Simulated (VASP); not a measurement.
**BeSi: a set of VASP runs**

Aim: see what BeSi gives as the level of theory, the job and the settings change. The steps: relaxation of the start cell, second relaxation, reference run, energy against volume, from ASE (revPBE + D4), full relaxation (RPBE, cell expanded, through ASE), changed input, a single point (r2SCAN, through ASE), a single point (RPBE, cell compressed), changed input and a single point (PBE + D2, cell strained). The cell is invented: other elements were put on sites of a known structure type. It may not be a known or stable phase.

Calculated with VASP 6.6.1; PBE; plane waves and PAW (Be, Si), in the first sound run; inputs show where later runs differ.

## Step 1: Starting point

Before any relaxation, the start is as follows. Symmetry: Pm-3m, No. 221, cubic system. The conventional cell has a = 2.966 Å, b = 2.966 Å, c = 2.966 Å, α = 90.00°, β = 90.00°, γ = 90.00°. Nearest to Be lie 8 Si at 2.57 Å. Nearest to Si lie 8 Be at 2.57 Å. Farther neighbours are not listed.

Coordinates:

```cif
data_structure
_symmetry_space_group_name_H-M 'P 1'
_symmetry_Int_Tables_number 1
_cell_length_a 2.9658
_cell_length_b 2.9658
_cell_length_c 2.9658
_cell_angle_alpha 90.000
_cell_angle_beta 90.000
_cell_angle_gamma 90.000
_cell_volume 26.09
loop_
_atom_site_label
_atom_site_type_symbol
_atom_site_fract_x
_atom_site_fract_y
_atom_site_fract_z
_atom_site_occupancy
Be1 Be 0.50000 0.50000 0.50000 1
Si2 Si 0.00000 0.00000 0.00000 1
```

## Step 2: Relaxation of the start cell

The start need not lie at this functional's minimum. ISIF = 3 frees volume, shape and positions, and EDIFFG sets the threshold on forces and stress at which the search stops. PBE, the usual starting point, adds the gradient of the density.

File INCAR:

```
SYSTEM = BeSi
PREC = Accurate
ENCUT = 400
EDIFF = 1E-06
NELM = 100
ISMEAR = -1
SIGMA = 0.05
LREAL = .FALSE.
ALGO = Normal
GGA = PE
LORBIT = 11
LWAVE = .FALSE.
LCHARG = .FALSE.
IBRION = 2
NSW = 60
ISIF = 3
EDIFFG = -0.01
```

File POSCAR:

```
BeSi
1.0
    2.9658259100      0.0000000000      0.0000000000
    0.0000000000      2.9658259100      0.0000000000
    0.0000000000      0.0000000000      2.9658259100
Be Si
1 1
Direct
    0.5000000000      0.5000000000      0.5000000000
    0.0000000000      0.0000000000      0.0000000000
```

File KPOINTS:

```
Automatic mesh
0
Gamma
7 7 7
0 0 0
```

The projector-augmented-wave data sets are Be and Si (PBE family, release 64).

Run with:

```bash
$ mpirun -np 1 vasp_std
```

What it wrote:

```text
[banner, memory and clock lines left out]
running    1 mpi-ranks, on    1 nodes
 distrk:  each k-point on    1 cores,    1 groups
 distr:  one band on    1 cores,    1 groups

 POSCAR found type information on POSCAR BeSi
 POSCAR found :  2 types and       2 ions
 LDA part: xc-table for (Slater+PW92), standard interpolation
 POSCAR, INCAR and KPOINTS ok, starting setup
 FFT: planning ... GRIDC
 FFT: planning ... GRID_SOFT
 FFT: planning ... GRID
 WAVECAR not read
 entering main loop
       N       E                     dE             d eps       ncg     rms          rms(c)
DAV:   1    -0.419442630767E+00   -0.41944E+00   -0.22169E+03   280   0.532E+02
DAV:   2    -0.801631082305E+01   -0.75969E+01   -0.74605E+01   406   0.609E+01
DAV:   3    -0.811015141300E+01   -0.93841E-01   -0.93741E-01   364   0.768E+00
DAV:   4    -0.811057627427E+01   -0.42486E-03   -0.42457E-03   448   0.545E-01
DAV:   5    -0.811057637076E+01   -0.96491E-07   -0.97277E-07   385   0.445E-03    0.250E+00
DAV:   6    -0.808281152550E+01    0.27765E-01   -0.34152E-02   378   0.870E-01    0.136E+00
DAV:   7    -0.807369987663E+01    0.91116E-02   -0.22263E-02   399   0.733E-01    0.171E-01
DAV:   8    -0.807320512870E+01    0.49475E-03   -0.95031E-04   385   0.206E-01    0.394E-02
DAV:   9    -0.807319188619E+01    0.13243E-04   -0.15919E-05   336   0.354E-02    0.262E-02
DAV:  10    -0.807319169543E+01    0.19077E-06   -0.11216E-06   287   0.623E-03
   1 F= -.80731917E+01 E0= -.80686892E+01  d E =-.807319E+01
 curvature:   0.00 expect dE= 0.000E+00 dE for cont linesearch  0.000E+00
 trial: gam= 0.00000 g(F)=  0.000E+00 g(S)=  0.174E+00 ort = 0.000E+00 (trialstep = 0.100E+01)
 search vector abs. value=  0.174E+00
 bond charge predicted
       N       E                     dE             d eps       ncg     rms          rms(c)
DAV:   1    -0.822397746635E+01   -0.15079E+00   -0.18390E+00   322   0.872E+00    0.122E+00
DAV:   2    -0.818513012505E+01    0.38847E-01   -0.64932E-02   378   0.160E+00    0.656E-01
DAV:   3    -0.817421909642E+01    0.10911E-01   -0.32953E-02   343   0.913E-01    0.142E-01
DAV:   4    -0.817374803223E+01    0.47106E-03   -0.47746E-04   350   0.186E-01    0.861E-02
DAV:   5    -0.817365570443E+01    0.92328E-04   -0.70349E-05   420   0.665E-02    0.303E-02
DAV:   6    -0.817365479715E+01    0.90728E-06   -0.56342E-07   273   0.667E-03
   2 F= -.81736548E+01 E0= -.81682850E+01  d E =-.100463E+00
[...]
3 F= -.81767479E+01 E0= -.81709816E+01  d E =-.103556E+00
 curvature:  -0.59 expect dE=-0.101E-03 dE for cont linesearch -0.101E-03
 ZBRENT: extrapolating
 opt :   1.2298  next Energy=    -8.176874 (dE=-0.104E+00)
 bond charge predicted
       N       E                     dE             d eps       ncg     rms          rms(c)
DAV:   1    -0.817702046114E+01   -0.27246E-03   -0.39005E-03   343   0.398E-01    0.633E-02
DAV:   2    -0.817691471310E+01    0.10575E-03   -0.16785E-04   357   0.760E-02    0.322E-02
DAV:   3    -0.817688694049E+01    0.27773E-04   -0.89754E-05   378   0.481E-02    0.746E-03
DAV:   4    -0.817688656015E+01    0.38034E-06   -0.12955E-06   231   0.984E-03
   4 F= -.81768866E+01 E0= -.81710868E+01  d E =-.103695E+00
 curvature:  -0.74 expect dE=-0.348E-06 dE for cont linesearch -0.348E-06
 trial: gam=-0.00164 g(F)=  0.171E-67 g(S)=  0.469E-06 ort = 0.286E-03 (trialstep = 0.105E+01)
 search vector abs. value=  0.101E-09
 reached required accuracy - stopping structural energy minimisation
```

Elapsed: 6.2 s, on 1 MPI rank of AMD EPYC 7R43, shared host; peak memory 0.08 GiB.

Lines that name or quote the potential files are left out of all logs, and their timing lines are given in words.

Parts of OUTCAR (step 2):

```text
ion  position               nearest neighbor table
   1  0.500  0.500  0.500-   2 2.57   2 2.57   2 2.57   2 2.57   2 2.57   2 2.57   2 2.57   2 2.57

  LATTYP: Found a simple cubic cell.
 ALAT       =     2.9658259100

 Subroutine GETGRP returns: Found 48 space group operations
 (whereof 48 operations were pure point group operations)

The static configuration has the point symmetry O_h .

 Found     20 irreducible k-points:

   k-points           NKPTS =     20   k-points in BZ     NKDIM =     20   number of bands    NBANDS=      7

   dimension x,y,z NGX =    20 NGY =   20 NGZ =   20
   dimension x,y,z NGXF=    40 NGYF=   40 NGZF=   40

   ENCUT  =  400.0 eV  29.40 Ry    5.42 a.u.   4.84  4.84  4.84*2*pi/ulx,y,z

   NELECT =       6.0000    total number of electrons

 k-points in reciprocal lattice and weights: Automatic mesh
   0.00000000  0.00000000  0.00000000       0.003
   0.14285714  0.00000000  0.00000000       0.017
   0.28571429  0.00000000  0.00000000       0.017
   0.42857143  0.00000000  0.00000000       0.017
   0.14285714  0.14285714  0.00000000       0.035
   0.28571429  0.14285714  0.00000000       0.070
   0.42857143  0.14285714  0.00000000       0.070
   0.28571429  0.28571429  0.00000000       0.035
   0.42857143  0.28571429  0.00000000       0.070
[...]
0.42857143  0.42857143  0.28571429       0.070
   0.42857143  0.42857143  0.42857143       0.023

 average (electrostatic) potential at core
       1 -31.3670       2 -80.8704

 E-fermi :   9.1078

 k-point     1 :       0.0000    0.0000    0.0000
  band No.  band energies     occupation
      1      -4.5379      2.00000
      2      10.5554      0.00000
      3      10.5554      0.00000
      4      10.5554      0.00000
      5      13.6162      0.00000
      6      13.6162      0.00000
    ...

 k-point     2 :       0.1429    0.0000    0.0000
  band No.  band energies     occupation
      1      -4.2018      2.00000
      2       7.7039      2.00000
      3      10.8956      0.00000
      4      10.8956      0.00000
      5      13.9614      0.00000
      6      15.9648      0.00000
      7      18.5523      0.00000

 k-point     3 :       0.2857    0.0000    0.0000
  band No.  band energies     occupation
      1      -3.2131      2.00000
      2       4.2320      2.00000
      3      11.9130      0.00000
      4      11.9130      0.00000
      5      14.9541      0.00000
      6      17.0663      0.00000
      7      18.8142      0.00000

  Total       -0.0025468     -0.0025468     -0.0025468     -0.0000000     -0.0000000      0.0000000
  in kB       -0.1801733     -0.1801733     -0.1801733     -0.0000000     -0.0000000      0.0000000
  external PRESSURE =      -0.1801733 kB  Pullay stress =       0.0000000 kB

  energy-cutoff  :      400.00
  volume of cell :       22.65
      direct lattice vectors                 reciprocal lattice vectors
     2.829251437 -0.000000000  0.000000000     0.353450382  0.000000000  0.000000000
    -0.000000000  2.829251437  0.000000000     0.000000000  0.353450382 -0.000000000
    -0.000000000  0.000000000  2.829251437    -0.000000000 -0.000000000  0.353450382

 POSITION                                       TOTAL-FORCE (eV/Angst)
 -----------------------------------------------------------------------------------
      1.41463      1.41463      1.41463        -0.000000     -0.000000      0.000000
      0.00000      0.00000      0.00000         0.000000      0.000000     -0.000000
 -----------------------------------------------------------------------------------
    total drift:                                0.000000      0.000000     -0.000000

  FREE ENERGIE OF THE ION-ELECTRON SYSTEM (eV)
  ---------------------------------------------------
  free  energy   TOTEN  =        -8.1768865602 eV

  energy  without entropy=       -8.1652870195  energy(sigma->0) =       -8.17108679

 reached required accuracy - stopping structural energy minimisation

 total charge
# of ion       s       p       d       tot
------------------------------------------
    1        0.405   0.579   0.000   0.985
    2        0.801   0.773   0.000   1.574
--------------------------------------------------
tot          1.206   1.352   0.000   2.559

[... 3 further parts left out ...]
```

CONTCAR:

```
BeSi
   1.00000000000000
     2.8292514370373461   -0.0000000000000000    0.0000000000000000
    -0.0000000000000000    2.8292514370373461    0.0000000000000000
    -0.0000000000000000    0.0000000000000000    2.8292514370373461
  Be              Si
     1     1
Direct
     0.5000000000000000    0.5000000000000000    0.5000000000000000
     0.0000000000000000    0.0000000000000000    0.0000000000000000
```

The k-mesh is coarse for a metal. After so large a change of volume the plane waves of the start cell no longer fit, so the final stress carries a basis-set error. The run keeps the 48 symmetry operations of its start, so it cannot find a distortion of lower symmetry.

Step by step:

```
step  energy less that of the first step (eV)  largest force (eV/Å)  pressure (GPa)  volume (Å³)
   1                                   0.0000                0.0000           -9.53        26.09
   2                                  -0.1005                0.0000           -1.66        23.27
   3                                  -0.1036                0.0000           -0.34        22.77
   4                                  -0.1037                0.0000           -0.02        22.65
```

```
conventional cell, symmetrised  before  after   change
                         a (Å)   2.966  2.829   -4.6 %
                         b (Å)   2.966  2.829   -4.6 %
                         c (Å)   2.966  2.829   -4.6 %
              volume (Å³/atom)   13.04  11.32  -13.2 %
```

The relaxed structure:

```
Be Si
1.0
     2.82925    0.00000    0.00000
     0.00000    2.82925    0.00000
     0.00000    0.00000    2.82925
Be Si
1 1
Direct
  0.50000 0.50000 0.50000
  0.00000 0.00000 0.00000
```

Numbers from this step:

| Property | Result |
| --- | --- |
| electrons | 6 |
| bands | 7 |
| irreducible k-points | 20 |
| symmetry operations | 48 |
| free energy (TOTEN) | -8.177 eV |
| energy at zero smearing | -8.171 eV |
| Fermi energy | 9.108 eV |
| pressure | -0.01802 GPa |
| metallic | yes |
| SCF cycles over all ionic steps | 26 |

It ends with forces that vanish by symmetry and a pressure of -0.02 GPa.

## Step 3: Second relaxation

The basis stayed that of the start cell while the cell moved. A rerun from the cell reached resets it; the error of the finite cutoff stays.

INCAR is that of step 2.

File POSCAR:

```
BeSi
1.0
    2.8292514370      0.0000000000      0.0000000000
    0.0000000000      2.8292514370      0.0000000000
    0.0000000000      0.0000000000      2.8292514370
Be Si
1 1
Direct
    0.5000000000      0.5000000000      0.5000000000
    0.0000000000      0.0000000000      0.0000000000
```

KPOINTS is that of step 2.

Run with:

```bash
$ mpirun -np 1 vasp_std
```

What it wrote:

```text
[... set-up lines as in an earlier step ...]
 entering main loop
       N       E                     dE             d eps       ncg     rms          rms(c)
DAV:   1    -0.790616330959E+00   -0.79062E+00   -0.21373E+03   280   0.535E+02
DAV:   2    -0.817046402800E+01   -0.73798E+01   -0.73125E+01   441   0.645E+01
DAV:   3    -0.824436387612E+01   -0.73900E-01   -0.71887E-01   336   0.672E+00
DAV:   4    -0.824473898484E+01   -0.37511E-03   -0.37456E-03   434   0.507E-01
DAV:   5    -0.824473908459E+01   -0.99747E-07   -0.99946E-07   364   0.614E-03    0.322E+00
DAV:   6    -0.819215890825E+01    0.52580E-01   -0.65714E-02   399   0.135E+00    0.172E+00
DAV:   7    -0.817701390220E+01    0.15145E-01   -0.36622E-02   413   0.101E+00    0.242E-01
DAV:   8    -0.817620117043E+01    0.81273E-03   -0.10046E-03   364   0.222E-01    0.446E-02
DAV:   9    -0.817617918391E+01    0.21987E-04   -0.17745E-05   343   0.364E-02    0.331E-02
DAV:  10    -0.817617814338E+01    0.10405E-05   -0.11329E-06   273   0.613E-03    0.356E-03
DAV:  11    -0.817617818578E+01   -0.42408E-07   -0.55257E-08   203   0.183E-03
   1 F= -.81761782E+01 E0= -.81703785E+01  d E =-.817618E+01
 curvature:   0.00 expect dE= 0.000E+00 dE for cont linesearch  0.000E+00
 trial: gam= 0.00000 g(F)=  0.000E+00 g(S)=  0.656E-06 ort = 0.000E+00 (trialstep = 0.100E+01)
 search vector abs. value=  0.656E-06
 reached required accuracy - stopping structural energy minimisation
```

Run time: 2.6 s. Hardware: 1 MPI rank; peak memory 0.08 GiB.

OUTCAR, selected parts (step 3):

```text
  LATTYP: Found a simple cubic cell.
 ALAT       =     2.8292514370

The static configuration has the point symmetry O_h .

 Found     20 irreducible k-points:

   dimension x,y,z NGX =    18 NGY =   18 NGZ =   18
   dimension x,y,z NGXF=    36 NGYF=   36 NGZF=   36

   ENCUT  =  400.0 eV  29.40 Ry    5.42 a.u.   4.61  4.61  4.61*2*pi/ulx,y,z

   NELECT =       6.0000    total number of electrons

 E-fermi :   9.1080

 k-point     1 :       0.0000    0.0000    0.0000
  band No.  band energies     occupation
      1      -4.5379      2.00000
      2      10.5554      0.00000
      3      10.5554      0.00000
      4      10.5554      0.00000
      5      13.6163      0.00000
      6      13.6163      0.00000
    ...

 k-point     2 :       0.1429    0.0000    0.0000
  band No.  band energies     occupation
      1      -4.2017      2.00000
      2       7.7040      2.00000
      3      10.8957      0.00000
      4      10.8957      0.00000
      5      13.9625      0.00000
      6      15.9656      0.00000
      7      18.5524      0.00000

  Total       -0.0030098     -0.0030098     -0.0030098     -0.0000000      0.0000000      0.0000000
  in kB       -0.2129251     -0.2129251     -0.2129251     -0.0000000      0.0000000      0.0000000
  external PRESSURE =      -0.2129251 kB  Pullay stress =       0.0000000 kB

  energy-cutoff  :      400.00
  volume of cell :       22.65
      direct lattice vectors                 reciprocal lattice vectors
     2.829251437  0.000000000  0.000000000     0.353450382  0.000000000  0.000000000
     0.000000000  2.829251437  0.000000000     0.000000000  0.353450382  0.000000000
     0.000000000  0.000000000  2.829251437     0.000000000  0.000000000  0.353450382

 POSITION                                       TOTAL-FORCE (eV/Angst)
 -----------------------------------------------------------------------------------
      1.41463      1.41463      1.41463         0.000000      0.000000      0.000000
      0.00000      0.00000      0.00000         0.000000      0.000000      0.000000
 -----------------------------------------------------------------------------------
    total drift:                               -0.000000     -0.000000      0.000000

  FREE ENERGIE OF THE ION-ELECTRON SYSTEM (eV)
  ---------------------------------------------------
  free  energy   TOTEN  =        -8.1761781858 eV

  energy  without entropy=       -8.1645787439  energy(sigma->0) =       -8.17037846

 total charge
# of ion       s       p       d       tot
------------------------------------------
    1        0.405   0.579   0.000   0.984
    2        0.801   0.773   0.000   1.574
--------------------------------------------------
tot          1.206   1.352   0.000   2.558

[... 4 parts as in an earlier step ...]

[... 6 further parts left out ...]
```

Little changed from the start: no atom moved by 0.005 Å and no cell edge by 0.1 %.

This step gave:

* free energy (TOTEN): -8.176 eV
* energy at zero smearing: -8.170 eV
* pressure: -0.02129 GPa
* SCF cycles over all ionic steps: 11

It ends with forces that vanish by symmetry and a pressure of -0.02 GPa. The volume moved by under 0.01 %: the run met its threshold at the first step.

## Step 4: Reference run

A single point writes out density, ELF and potential.

INCAR: that of step 3 with these lines changed.

```diff
@@ -12,6 +12,5 @@
 LWAVE = .FALSE.
-LCHARG = .FALSE.
-IBRION = 2
-NSW = 60
-ISIF = 3
-EDIFFG = -0.01
+LCHARG = .TRUE.
+ISIF = 2
+LELF = .TRUE.
+LVHAR = .TRUE.
```

POSCAR is that of step 3.

KPOINTS is that of step 3.

Run with:

```bash
$ mpirun -np 1 vasp_std
```

What it wrote:

```text
[... set-up lines as in an earlier step ...]
 entering main loop
       N       E                     dE             d eps       ncg     rms          rms(c)
[... 11 cycles as in an earlier step ...]
   1 F= -.81761782E+01 E0= -.81703785E+01  d E =-.115994E-01
```

It took 2.8 s on 1 MPI rank; peak memory 0.08 GiB.

OUTCAR, selected parts (step 4):

```text
The static configuration has the point symmetry O_h .

 Found     20 irreducible k-points:

   NELECT =       6.0000    total number of electrons

 E-fermi :   9.1080

[... 20 parts as in an earlier step ...]
```

Numbers from this step:

```yaml
scf_cycles: 11
```

Valence density in the ac plane at fractional y = 0.000, with atoms of Si within 0.2 Å of it. It is the smooth field of the valence electrons, not physical close to the nuclei.

Values in e/Å³, 15 rows by 15 columns:
```
-0.07  0.01  0.20  0.35  0.40  0.36  0.30  0.27  0.27  0.30  0.36  0.40  0.35  0.20  0.01
 0.14  0.20  0.31  0.39  0.39  0.34  0.29  0.25  0.25  0.29  0.34  0.39  0.39  0.31  0.20
 0.33  0.35  0.39  0.40  0.36  0.31  0.26  0.24  0.24  0.26  0.31  0.36  0.40  0.39  0.35
 0.40  0.40  0.39  0.36  0.32  0.28  0.24  0.22  0.22  0.24  0.28  0.32  0.36  0.39  0.40
 0.36  0.36  0.34  0.31  0.28  0.24  0.22  0.20  0.20  0.22  0.24  0.28  0.31  0.34  0.36
 0.31  0.30  0.29  0.26  0.24  0.22  0.20  0.19  0.19  0.20  0.22  0.24  0.26  0.29  0.30
 0.27  0.27  0.25  0.24  0.22  0.20  0.19  0.19  0.19  0.19  0.20  0.22  0.24  0.25  0.27
 0.27  0.27  0.25  0.24  0.22  0.20  0.19  0.19  0.19  0.19  0.20  0.22  0.24  0.25  0.27
 0.31  0.30  0.29  0.26  0.24  0.22  0.20  0.19  0.19  0.20  0.22  0.24  0.26  0.29  0.30
 0.36  0.36  0.34  0.31  0.28  0.24  0.22  0.20  0.20  0.22  0.24  0.28  0.31  0.34  0.36
 0.40  0.40  0.39  0.36  0.32  0.28  0.24  0.22  0.22  0.24  0.28  0.32  0.36  0.39  0.40
 0.33  0.35  0.39  0.40  0.36  0.31  0.26  0.24  0.24  0.26  0.31  0.36  0.40  0.39  0.35
 0.14  0.20  0.31  0.39  0.39  0.34  0.29  0.25  0.25  0.29  0.34  0.39  0.39  0.31  0.20
-0.07  0.01  0.20  0.35  0.40  0.36  0.30  0.27  0.27  0.30  0.36  0.40  0.35  0.20  0.01
-0.17 -0.07  0.14  0.33  0.40  0.36  0.31  0.27  0.27  0.31  0.36  0.40  0.33  0.14 -0.07
```
Columns run along a (2.8 Å), rows up along c (2.8 Å). Atoms in or near the plane, at fractional coordinates: Si at (0.00, 0.00).

Electrostatic potential energy in the ac plane at fractional y = 0.000, with atoms of Si within 0.2 Å of it. With pseudopotentials it is smooth inside the atoms' cores, unlike the true potential.

Ten even steps from '_' (-100 eV) to '@' (1 eV):
```
____::==##@@@@@@@@@@@@##==::__
..::--**%%@@@@@@@@@@@@%%**--::
====**%%@@@@@@@@@@@@@@@@%%**==
####%%@@@@@@@@@@@@@@@@@@@@%%##
@@@@@@@@@@@@@@@@@@@@@@@@@@@@@@
@@@@@@@@@@@@@@@@@@@@@@@@@@@@@@
@@@@@@@@@@@@@@@@@@@@@@@@@@@@@@
@@@@@@@@@@@@@@@@@@@@@@@@@@@@@@
@@@@@@@@@@@@@@@@@@@@@@@@@@@@@@
@@@@@@@@@@@@@@@@@@@@@@@@@@@@@@
####%%@@@@@@@@@@@@@@@@@@@@%%##
====**%%@@@@@@@@@@@@@@@@%%**==
..::--**%%@@@@@@@@@@@@%%**--::
____::==##@@@@@@@@@@@@##==::__
____..==##@@@@@@@@@@@@##==..__
```
Columns run along a (2.8 Å; values clipped at the 3rd and 97th percentile), rows up along c (2.8 Å). Atoms in or near the plane, at fractional coordinates: Si at (0.00, 0.00).

ELF in the ac plane at fractional y = 0.000, with atoms of Si within 0.2 Å of it. It is the smooth field of the valence electrons, not physical close to the nuclei.

Ten even steps from '0' (0.09) to '9' (0.68):
```
014799766799741
346899766799864
778998755789987
999998655689999
999886555568899
777765544556777
666555444455566
666555444455566
777765544556777
999886555568899
999998655689999
778998755789987
346899766799864
014799766799741
003799766799730
```
Columns run along a (2.8 Å), rows up along c (2.8 Å). Atoms in or near the plane, at fractional coordinates: Si at (0.00, 0.00).

In this run the pressure is -0.02 GPa, small enough to go on.

(Continued in part 2 of 3.)

[Lines on the potential files, build, host, timing and source positions are cut from VASP's logs without a mark.]

[Logs are printed without paths, hosts, clocks, repeated set-up lines and the standing remarks that a program may print on its own settings, such as how far it seeks lower states.]

[Hosts, paths, dates, database ids (printed as entryN), source tags and the programs' standing remarks are cut or masked in the printed files.]

[A measured line is paired with the nearest computed mode of its activity, which favours agreement.]

[In band tables of VASP the shares of atoms and orbitals are scaled to a sum of 1 inside the atoms' spheres.]
